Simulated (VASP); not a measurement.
# Si (P6_3/mmc) in VASP: a series of runs, part 2 of 2

VASP 6.6.1. The steps go on from the part before.

**3. Single point, r2SCAN (strain +0.0150 x Voigt [1, 1, 0, 0, 0, 0])**

Input file POSCAR:

```
Si
1.0
    3.8893869836      0.0000000000      0.0000000000
   -1.9446934918      3.3683079329      0.0000000000
    0.0000000000      0.0000000000      6.3418199288
Si
4
Direct
    0.3333333333      0.6666666667      0.0630908785
    0.6666666667      0.3333333333      0.5630908785
    0.3333333333      0.6666666667      0.4369091215
    0.6666666667      0.3333333333      0.9369091215
```

Input file INCAR.step1:

```
SYSTEM = Si
ALGO = Normal
EDIFF = 1E-4
ENCUT = 520
GGA = PE
ISMEAR = 0
LASPH = .TRUE.
LCHARG = .FALSE.
LREAL = .FALSE.
LWAVE = .TRUE.
NBANDS = 16
NELM = 80
PREC = Accurate
SIGMA = 0.05
```

Input file INCAR.step2:

```
SYSTEM = Si
ALGO = Normal
EDIFF = 1E-6
ENCUT = 520
ISIF = 2
ISMEAR = 0
ISTART = 1
LASPH = .TRUE.
LCHARG = .FALSE.
LMIXTAU = .TRUE.
LREAL = .FALSE.
LWAVE = .FALSE.
METAGGA = R2SCAN
NBANDS = 16
NELM = 80
PREC = Accurate
SIGMA = 0.05
```

Input file KPOINTS:

```
k-points
0
G
  12 12 4
  0 0 0
```

Potentials or basis: VASP PAW PBE potentials, release 64 (Si).

Command:

```bash
> cat potpaw_PBE.64/Si/POTCAR > POTCAR
> cp INCAR.step1 INCAR
> mpirun -np 1 vasp_std > vasp.out
> cp INCAR.step2 INCAR
> mpirun -np 1 vasp_std > vasp.out
```

OUTCAR:

```text
SYSTEM = Si
   EDIFF = 1E-6
   ENCUT = 520
   ISIF = 2
   ISMEAR = 0
   ISTART = 1
   LASPH = .TRUE.
   LREAL = .FALSE.
   METAGGA = R2SCAN
   NELM = 80
   PREC = Accurate

 ion  position               nearest neighbor table
   1  0.333  0.667  0.063-   3 2.37   4 2.38   4 2.38   4 2.38
   2  0.667  0.333  0.563-   4 2.37   3 2.38   3 2.38   3 2.38
   3  0.333  0.667  0.437-   1 2.37   2 2.38   2 2.38   2 2.38
   4  0.667  0.333  0.937-   2 2.37   1 2.38   1 2.38   1 2.38

  LATTYP: Found a hexagonal cell.
 ALAT       =     3.8893869836
 C/A-ratio  =     1.6305448534

  Lattice vectors:

 A1 = (   3.8893869836,   0.0000000000,   0.0000000000)
 A2 = (  -1.9446934918,   3.3683079329,   0.0000000000)
 A3 = (   0.0000000000,   0.0000000000,   6.3418199288)

Analysis of symmetry for initial positions (statically):
=====================================================================
 Subroutine PRICEL returns:
 Original cell was already a primitive cell.

 Routine SETGRP: Setting up the symmetry group for a
 hexagonal supercell.

 Subroutine GETGRP returns: Found 24 space group operations
 (whereof 12 operations were pure point group operations)
 out of a pool of 24 trial point group operations.

The static configuration has the point symmetry D_3d.
 The point group associated with its full space group is D_6h.

Analysis of symmetry for dynamics (positions and initial velocities):
=====================================================================
 Subroutine PRICEL returns:
 Original cell was already a primitive cell.

 Routine SETGRP: Setting up the symmetry group for a
 hexagonal supercell.

 Subroutine GETGRP returns: Found 24 space group operations
 (whereof 12 operations were pure point group operations)
 out of a pool of 24 trial point group operations.

The dynamic configuration has the point symmetry D_3d.
 The point group associated with its full space group is D_6h.

 Subroutine INISYM returns: Found 24 space group operations
 (whereof 12 operations are pure point group operations),
 and found     1 'primitive' translations

----------------------------------------------------------------------------------------

                                     Primitive cell

  volume of cell :      83.0820

  direct lattice vectors                    reciprocal lattice vectors
     3.889386984  0.000000000  0.000000000     0.257109926  0.148442485  0.000000000
    -1.944693492  3.368307933  0.000000000     0.000000000  0.296884970  0.000000000
     0.000000000  0.000000000  6.341819929     0.000000000  0.000000000  0.157683443

  length of vectors
     3.889386984  3.889386984  6.341819929     0.296884970  0.296884970  0.157683443

  position of ions in fractional coordinates (direct lattice)
     0.333333333  0.666666667  0.063090878
     0.666666667  0.333333333  0.563090878
     0.333333333  0.666666667  0.436909122
     0.666666667  0.333333333  0.936909122

  ion indices of the primitive-cell ions
   primitive index   ion index
                 1           1
                 2           2
                 3           3
                 4           4

----------------------------------------------------------------------------------------

 KPOINTS: k-points

Automatic generation of k-mesh.
 Grid dimensions read from file:
 generate k-points for:   12   12    4

 Generating k-lattice:

  Cartesian coordinates                     Fractional coordinates (reciprocal lattice)
     0.021425827  0.012370207  0.000000000     0.083333333  0.000000000  0.000000000
     0.000000000  0.024740414  0.000000000     0.000000000  0.083333333  0.000000000
     0.000000000  0.000000000  0.039420861     0.000000000  0.000000000  0.250000000

  Length of vectors
     0.024740414  0.024740414  0.039420861

  Shift w.r.t. Gamma in fractional coordinates (k-lattice)
     0.000000000  0.000000000  0.000000000

 Subroutine IBZKPT returns following result:
 ===========================================

 Found     57 irreducible k-points:

 Following reciprocal coordinates:
            Coordinates               Weight
  0.000000  0.000000  0.000000      1.000000
  0.083333  0.000000  0.000000      6.000000
  0.166667  0.000000  0.000000      6.000000
  0.250000  0.000000  0.000000      6.000000
  0.333333  0.000000  0.000000      6.000000
  0.416667  0.000000  0.000000      6.000000
[... 16 lines left out ...]
  0.250000  0.000000  0.250000     12.000000
  0.333333  0.000000  0.250000     12.000000
 [... further k-points ...]
   k-points           NKPTS =     57   k-points in BZ     NKDIM =     57   number of bands    NBANDS=     16
   number of dos      NEDOS =    301   number of ions     NIONS =      4
   total plane-waves  NPLWV =  43200
   dimension x,y,z NGX =    30 NGY =   30 NGZ =   48
   dimension x,y,z NGXF=    60 NGYF=   60 NGZF=   96
   ions per type =               4
   NGX,Y,Z   is equivalent  to a cutoff of  12.82, 12.82, 12.58 a.u.
   NGXF,Y,Z  is equivalent  to a cutoff of  25.65, 25.65, 25.17 a.u.
 SYSTEM =  Si
   PREC   = accura    normal or accurate (medium, high low for compatibility)
   ISTART =      1    job   : 0-new  1-cont  2-samecut
   ICHARG =      0    charge: 1-file 2-atom 10-const
   ISPIN  =      1    spin polarized calculation?
   LNONCOLLINEAR =      F non collinear calculations
   LSORBIT =      F    spin-orbit coupling
   LASPH  =      T    aspherical Exc in radial PAW
   ENCUT  =  520.0 eV  38.22 Ry    6.18 a.u.   7.23  7.23 11.79*2*pi/ulx,y,z
   NELM   =     80;   NELMIN=  2; NELMDL=  0     # of ELM steps
   EDIFF  = 0.1E-05   stopping-criterion for ELM
   LREAL  =      F    real-space projection
   EDIFFG = 0.1E-04   stopping-criterion for IOM
   NSW    =      0    number of steps for IOM
   IBRION =     -1    ionic relax: 0-MD 1-quasi-New 2-CG
   NFREE  =      0    steps in history (QN), initial steepest desc. (CG)
   ISIF   =      2    stress and relaxation
   ISYM   =      2    0-nonsym 1-usesym 2-fastsym
   POTIM  = 0.5000    time-step for ionic-motion
   TEBEG  =    0.0;   TEEND  =   0.0 temperature during run
   PSTRESS=    0.0 pullay stress
   NELECT =      16.0000    total number of electrons
   NUPDOWN=      -1.0000    fix difference up-down
   EMIN   =  10.00;   EMAX   =-10.00  energy-range for DOS
   EFERMI =   0.00;   METHOD = LEGACY
   ISMEAR =     0;   SIGMA  =   0.05  broadening in eV -4-tet -1-fermi 0-gaus
   EFERMI_NEDOS =   21; number of points for ismear=-14 and -15
   IALGO  =     38    algorithm
   IMIX   =      4    mixing-type and parameters
     AMIX     =   0.40;   BMIX     =  1.00
     AMIX_MAG =   1.60;   BMIX_MAG =  1.00
  volume/ion in A,a.u.               =      20.77       140.17
  Fermi-wavevector in a.u.,A,eV,Ry     =   0.945393  1.786534 12.160460  0.893769
  Thomas-Fermi vector in A             =   2.073291
   LORBIT       =      0    0 simple, 1 ext, 2 COOP (PROOUT), +10 PAW based schemes
   METAGGA = R2SCAN    functional components
   LHFCALC =     F    Hartree Fock is set to
   AEXX    =    0.0000 exact exchange contribution
   IVDW    =     0    specifies the selected vdW correction
   LEPSILON=     F    determine dielectric tensor
   LRPA    =     F    only Hartree local field effects (RPA)
 non-spin polarized calculation
 Gauss-broadening in eV      SIGMA  =   0.05
  energy-cutoff  :      520.00
  volume of cell :       83.08
 maximum number of plane-waves:      2253
 NGX is ok and might be reduce to    30
   NGX = 15   NGY = 15   NGZ = 23

 number of electron      16.0000001 magnetization

 Free energy of the ion-electron system (eV)
  ---------------------------------------------------
  ext. energy  EPLUGINS =         0.00000000
  ---------------------------------------------------
  free energy    TOTEN  =       -35.01701944 eV

  energy without entropy =      -35.01701944  energy(sigma->0) =      -35.01701944

 E-fermi :   5.8733     XC(G=0):  -9.7042

 val. band max:        5.6307842060   @ k =   0.0000   0.0000   0.0000
 cond. band min:       6.2437239360   @ k =   0.5000   0.0000   0.0000
 fundamental gap:      0.6129397300
 Fermi energy:         5.8732667794

 k-point     1 :       0.0000    0.0000    0.0000
  band No.  band energies     occupation
      1      -6.9130      2.00000
      2      -4.4925      2.00000
      3      -1.7676      2.00000
      4       3.9924      2.00000
      5       3.9924      2.00000
      6       5.2809      2.00000
[... 433 lines left out ...]
      3      -1.3435      2.00000
      4       0.5229      2.00000
      5       1.3196      2.00000
      6       2.9014      2.00000
[... 8 lines left out ...]
     15      12.9477      0.00000
     16      13.2241      0.00000

 [... further k-points ...]
[... 5 lines left out ...]
  --------------------------------------------------------------------------------------
  -------------------------------------------------------------------------------------
  Total       -2.0509849     -2.0509849     -0.3837064      0.0000000     -0.0000000      0.0000000
  in kB      -39.5517950    -39.5517950     -7.3995063      0.0000000     -0.0000000      0.0000000
  external PRESSURE =     -28.8343654 kB  Pullay stress =       0.0000000 kB

 VOLUME and BASIS-vectors are now :
 -----------------------------------------------------------------------------
  energy-cutoff  :      520.00
  volume of cell :       83.08
      direct lattice vectors                 reciprocal lattice vectors
     3.889386984  0.000000000  0.000000000     0.257109926  0.148442485  0.000000000
    -1.944693492  3.368307933  0.000000000     0.000000000  0.296884970  0.000000000
     0.000000000  0.000000000  6.341819929     0.000000000  0.000000000  0.157683443

 POSITION                                       TOTAL-FORCE (eV/Angst)
 -----------------------------------------------------------------------------------
     -0.00000      2.24554      0.40011         0.000000      0.000000     -0.157184
      1.94469      1.12277      3.57102        -0.000000     -0.000000     -0.157184
     -0.00000      2.24554      2.77080         0.000000      0.000000      0.157184
      1.94469      1.12277      5.94171         0.000000      0.000000      0.157184
 -----------------------------------------------------------------------------------
    total drift:                                0.000000     -0.000000      0.000000

  FREE ENERGIE OF THE ION-ELECTRON SYSTEM (eV)
  ---------------------------------------------------
  free  energy   TOTEN  =       -35.0170194394 eV

  energy  without entropy=      -35.0170194394  energy(sigma->0) =      -35.01701944
```

It took 90 s on 1 thread of Intel Xeon 6975P-C (Granite Rapids), shared host; peak memory 0.22 GiB.

Results:

| Quantity | Value |
| --- | --- |
| Free energy | -35.0170 eV |
| Pressure | -2.9 GPa |
| Largest force | 0.157 eV/Å |
| Band gap on the k mesh | 0.61 eV, indirect (least direct gap 1.12 eV) |

Forces on the atoms (eV/Å):
```
Si   0.000  0.000 -0.157
Si   0.000  0.000 -0.157
Si   0.000  0.000  0.157
Si   0.000  0.000  0.157
```

Caveat: the cell differs from its parent crystal (strain +0.0150 x Voigt [1, 1, 0, 0, 0, 0]); the PAW data sets were made with another functional, which shifts forces and pressure a little. A k mesh can miss the band edges.

**4. Single point, r2SCAN (strain +0.0300 x Voigt [1, 1, 0, 0, 0, 0])**

POSCAR: that of step 3 with these lines changed.

```diff
@@ -2,4 +2,4 @@
 1.0
-    3.8893869836      0.0000000000      0.0000000000
-   -1.9446934918      3.3683079329      0.0000000000
+    3.9468656090      0.0000000000      0.0000000000
+   -1.9734328045      3.4180858827      0.0000000000
     0.0000000000      0.0000000000      6.3418199288
```

Input file INCAR.step1:

```
SYSTEM = Si
ALGO = Normal ; EDIFF = 1E-4
ENCUT = 520 ; GGA = PE
ISMEAR = 0 ; LASPH = .True.
LCHARG = .False. ; LREAL = .False.
LWAVE = .True. ; NBANDS = 16
NELM = 80 ; PREC = Accurate
SIGMA = 0.05
```

Input file INCAR.step2:

```
SYSTEM = Si
ALGO = Normal ; EDIFF = 1E-7
ENCUT = 520 ; ISIF = 2
ISMEAR = 0 ; ISTART = 1
LASPH = .True. ; LCHARG = .False.
LMIXTAU = .True. ; LREAL = .False.
LWAVE = .False. ; METAGGA = R2SCAN
NBANDS = 16 ; NELM = 80
PREC = Accurate ; SIGMA = 0.05
```

Input file KPOINTS:

```
k-points
0
Gamma
  12 12 4
  0 0 0
```

Command:

```bash
> cat potpaw_PBE.64/Si/POTCAR > POTCAR
> cp INCAR.step1 INCAR
> mpirun -np 1 vasp_std > vasp.out
> cp INCAR.step2 INCAR
> mpirun -np 1 vasp_std > vasp.out
```

It took 1.8 min on 1 thread of Intel Xeon 6975P-C (Granite Rapids), shared host; peak memory 0.22 GiB.

It converged, with:

```
Free energy            : -34.9307 eV
Pressure               : -5.1 GPa
Largest force          : 0.281 eV/Å
Band gap on the k mesh : 0.60 eV, indirect (least direct gap 0.87 eV)
```

Forces in eV/Å, atoms in the order of the input:
```
Si   0.000  0.000 -0.281
Si   0.000  0.000 -0.281
Si   0.000  0.000  0.281
Si   0.000  0.000  0.281
```

Stress tensor (GPa, compression positive):
```
-7.13  0.00  0.00
 0.00 -7.13  0.00
 0.00  0.00 -1.10
```

Levels at points of the mesh, in eV from the valence-band top:
| k point | band 4 | band 5 | band 6 | band 7 | band 8 | band 9 | band 10 | band 11 | band 12 | band 13 |
| --- | --- | --- | --- | --- | --- | --- | --- | --- | --- | --- |
| (0.00, 0.00, 0.00) | -1.67 | -1.67 | -0.34 | 0.00 | 0.00 | 0.87 | 2.03 | 2.03 | 2.97 | 3.24 |
| (0.50, 0.00, 0.00) | -5.94 | -4.64 | -3.15 | -2.94 | -1.40 | 0.60 | 2.58 | 3.24 | 3.35 | 4.99 |
| (0.00, 0.00, 0.50) | -4.16 | -1.03 | -1.03 | -1.03 | -1.03 | 1.73 | 1.73 | 3.11 | 3.11 | 3.11 |
| (0.50, 0.00, 0.50) | -7.30 | -2.47 | -2.47 | -2.39 | -2.39 | 1.13 | 1.13 | 2.11 | 2.11 | 5.91 |

Caveat: the cell differs from its parent crystal (strain +0.0300 x Voigt [1, 1, 0, 0, 0, 0]); the PAW data sets were made with another functional, which shifts forces and pressure a little. A k mesh can miss the band edges.

**5. The runs side by side**

```tsv
cell	gap on the mesh (eV)	pressure (GPa)	largest force (eV/Å)
a = 3.774, b = 3.774, c = 6.342 Å, angles 90.0, 90.0, 120.0°, 4 atoms	0.63	2.9	0.18
a = 3.889, b = 3.889, c = 6.342 Å, angles 90.0, 90.0, 120.0°, 4 atoms	0.61	-2.9	0.16
a = 3.947, b = 3.947, c = 6.342 Å, angles 90.0, 90.0, 120.0°, 4 atoms	0.60	-5.1	0.28
```

Alike in all rows: task single point; level r2SCAN; potentials or basis VASP PAW PBE potentials, release 64 (Si); no spin polarisation; k mesh 12 × 12 × 4; cutoff (eV) 520; smearing gaussian 0.05 eV.

Caveats: the PAW data sets were made with another functional, which shifts forces and pressure a little.

Total energies depend on the potentials used, so only differences within one code and one set of settings carry meaning.
